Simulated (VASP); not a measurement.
# Na: convergence, band structure

Na, Im-3m (no. 229), 1 atom in the cell. RevPBE; PAW potentials Na_pv (PBE set). VASP 6.6.1.

Wanted: band energies at the path's corners within 0.02 eV.

What the run is for: bands; Accuracy asked: standard; Route: KPOINTS_OPT.

POSCAR:
```
Na
1.0
   -2.1410000000      2.1410000000      2.1410000000
    2.1410000000     -2.1410000000      2.1410000000
    2.1410000000      2.1410000000     -2.1410000000
Na
1
Direct
    0.0000000000      0.0000000000      0.0000000000
```

The series start from Plane-wave cutoff (eV): 300; Smearing width (eV): 0.1; k-point mesh: 10 × 10 × 10; Electronic threshold (eV): 1e-6; Precision mode (PREC): Accurate; Bands in all (NBANDS): 18; Aspherical gradient terms in the spheres (LASPH): yes. Each series keeps the choices made before it, and each single choice may use up half of a tolerance.

## Plane-wave cutoff (eV)

| Plane-wave cutoff (eV) | Band energies at the path's corners, largest deviation (eV) | Time (s) |
|---|---|---|
| 210 | 0.207 | 6.1 |
| 260 | 0.009 | 7.3 |
| 300 | 0.016 | 7.8 |
| 340 | 0.015 | 7.8 |
| 420 | 0.005 | 16 |
| 520 (reference) | 0.000 | 18 |

## Smearing width (eV)

| Smearing width (eV) | Band energies at the path's corners, largest deviation (eV) | Time (s) |
|---|---|---|
| 0.4 | 0.018 | 17 |
| 0.3 | 0.015 | 17 |
| 0.2 | 0.011 | 16 |
| 0.15 | 0.008 | 16 |
| 0.1 | 0.004 | 16 |
| 0.05 (reference) | 0.000 | 18 |

## k-point mesh

| k-point mesh | Band energies at the path's corners, largest deviation (eV) | Time (s) |
|---|---|---|
| 4 × 4 × 4 | 0.040 | 11 |
| 5 × 5 × 5 | 0.119 | 13 |
| 6 × 6 × 6 | 0.051 | 12 |
| 8 × 8 × 8 | 0.112 | 14 |
| 10 × 10 × 10 | 0.005 | 16 |
| 12 × 12 × 12 | 0.013 | 23 |
| 14 × 14 × 14 (reference) | 0.000 | 26 |

## Electronic threshold (eV)

| Electronic threshold (eV) | Band energies at the path's corners, largest deviation (eV) | Time (s) |
|---|---|---|
| 0.001 | 0.040 | 22 |
| 0.0001 | 0.000 | 25 |
| 1e-5 | 0.000 | 22 |
| 1e-6 | 0.000 | 26 |
| 1e-7 (reference) | 0.000 | 26 |

## Precision mode (PREC)

| Precision mode (PREC) | Band energies at the path's corners, largest deviation (eV) | Time (s) |
|---|---|---|
| SingleN | 0.003 | 11 |
| Normal | 0.000 | 11 |
| Accurate (reference) | 0.000 | 25 |

## Bands in all (NBANDS)

| Bands in all (NBANDS) | Band energies at the path's corners, largest deviation (eV) | Time (s) |
|---|---|---|
| 9 | 0.000 | 6.8 |
| 10 | 0.000 | 7.4 |
| 11 | 0.000 | 6.3 |
| 13 | 0.000 | 6.7 |
| 18 | 0.000 | 11 |
| 28 (reference) | 0.000 | 14 |

## Aspherical gradient terms in the spheres (LASPH)

| Aspherical gradient terms in the spheres (LASPH) | Band energies at the path's corners, largest deviation (eV) | Time (s) |
|---|---|---|
| yes | 0.000 | 6.8 |
| no | 0.000 | 5.1 |

## Question

The rows run from the loosest to the tightest. For each series: choose the loosest value from which every tighter one stays within half of the tolerance; for a choice without an order, such as the algorithm, keep the first row unless others stay within half of the tolerance and are at least 30 % faster, and then take the fastest.

## Answer

- Plane-wave cutoff (eV): 420
- Smearing width (eV): 0.15
- k-point mesh: 14 × 14 × 14, the tightest run, since the next looser one already misses (convergence isn't shown beyond it)
- Electronic threshold (eV): 0.0001
- Precision mode (PREC): SingleN
- Bands in all (NBANDS): 9
- Aspherical gradient terms in the spheres (LASPH): yes

## All choices together

| Input | Band energies at the path's corners, largest deviation (eV) | Time (s) |
|---|---|---|
| the program's defaults (naive) | 0.131 | 1.9 |
| chosen settings | 0.019 | 6.8 |
| reference settings throughout | 0.000 | 42 |

The chosen settings stay within the tolerance of the reference run, but the reference itself isn't shown to be converged in: k-point mesh.

## The input

INCAR:
```
ALGO = Normal ; EDIFF = 1E-4
ENCUT = 420 ; GGA = RE
GGA_COMPAT = False ; ISMEAR = 1
LASPH = True ; LCHARG = False
LREAL = False ; LWAVE = False
NBANDS = 9 ; NELM = 120
PREC = SingleN ; SIGMA = 0.15
```

KPOINTS:
```
Automatic mesh
0
Gamma
  14 14 14
  0 0 0
```

KPOINTS_OPT:
```
path GHNGPH,PN
12
line-mode
reciprocal
 0.0000000000  0.0000000000  0.0000000000  G
 0.5000000000 -0.5000000000  0.5000000000  H

 0.5000000000 -0.5000000000  0.5000000000  H
 0.0000000000  0.0000000000  0.5000000000  N

 0.0000000000  0.0000000000  0.5000000000  N
 0.0000000000  0.0000000000  0.0000000000  G

 0.0000000000  0.0000000000  0.0000000000  G
 0.2500000000  0.2500000000  0.2500000000  P

 0.2500000000  0.2500000000  0.2500000000  P
 0.5000000000 -0.5000000000  0.5000000000  H

 0.2500000000  0.2500000000  0.2500000000  P
 0.0000000000  0.0000000000  0.5000000000  N
```

Commands:
```
cat potpaw_PBE.64/Na_pv/POTCAR > POTCAR
mpirun -np 1 vasp_std > vasp.out
```

The chosen input took VASP 6.6.1 6.8 s on 1 core (Intel Xeon 6975P-C (Granite Rapids)), a shared host.

## An input that fails: fixed density asked without a density file

VASP's message: ERROR: charge density could not be read from file CHGCAR for ICHARG>10.

Changed tags against the starting input:
```
- NELM = 120
+ NELM = 82
+ ICHARG = 11
```
